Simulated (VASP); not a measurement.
## CdSe: pressure against volume scale, fitted and tested on a withheld row

System: CdSe, 1 Cd and 1 Se in the cell, space group F-43m. From the study “CdSe with PBE: from relaxation to properties”.

Method: PBE; plane waves and PAW (Cd, Se) (VASP 6.6.1). Settings shared by all rows: PAW datasets (Cd, Se), PAW release PBE 64, 6×6×6 k-mesh, ENCUT 400 eV, ISMEAR 0, SIGMA 0.05 eV. Semilocal functionals usually underestimate gaps. Spin-orbit coupling is left out; it would split some degenerate bands. No search among competing phases was made, and a listed structure need not be the one stable at ambient conditions. All values are for a static lattice at zero temperature.

Results; the value marked ? is withheld:

```
volume scale  pressure (GPa)
        0.94           3.350
        0.96           2.117
        0.98           1.017
           1           0.033
        1.02          -0.848
        1.04               ?
        1.06          -2.322
```

Q: Choose a law, fit it, and give the withheld pressure (volume scale = 1.04).

**Law.** The bulk modulus is B = −dP/d ln V, and it changes with volume, so the pressure is fitted as a parabola in u = ln(V/1). In symbols, P = c0 + c1 u + c2 u², with pressure in GPa.

**Fit.** Least squares on 6 rows gives c0 = 0.030465, c1 = -46.759 and c2 = 110.218.

```
volume scale          u  computed      fit  computed − fit
        0.94  -0.061875     3.350   3.3457          0.0043
        0.96  -0.040822     2.117   2.1229         -0.0059
        0.98  -0.020203     1.017   1.0201         -0.0031
           1          0     0.033   0.0305          0.0025
        1.02   0.019803    -0.848  -0.8523          0.0043
        1.06   0.058269    -2.322  -2.3199         -0.0021
```

At V = 1, where u = 0, the slope gives B = −dP/d ln V = 46.8 GPa. The fit crosses zero pressure at u = 6.5e-4, V = 1.001.

**Prediction.** At volume scale = 1.04, u = 0.039221, so the law predicts -1.6339 GPa. The computed value is -1.627 GPa, 0.0069 above the prediction (0.4 % of it). The row lies between fitted rows, so this is an interpolation. The miss is 1.8 times the rms residual of the fit, 0.0039.

Wall times in the study that this comes from, which may hold more runs than are used here (VASP, SCF, PBE, CdSe, 2 atoms, k-mesh 6×6×6, cutoff 400 eV): 7 runs, 5.4 to 8 s each, on 2 MPI ranks of Intel Xeon Platinum 8259CL at 2.50GHz (Skylake/Cascade Lake), shared host.

[Lines on the potential files, build, host, timing and source positions are cut from VASP's logs without a mark.]

[Logs are printed without paths, hosts, clocks, repeated set-up lines and the standing remarks that a program may print on its own settings, such as how far it seeks lower states.]

[Hosts, paths, dates, database ids (printed as entryN), source tags and the programs' standing remarks are cut or masked in the printed files.]

[A measured line is paired with the nearest computed mode of its activity, which favours agreement.]

[In band tables of VASP the shares of atoms and orbitals are scaled to a sum of 1 inside the atoms' spheres.]
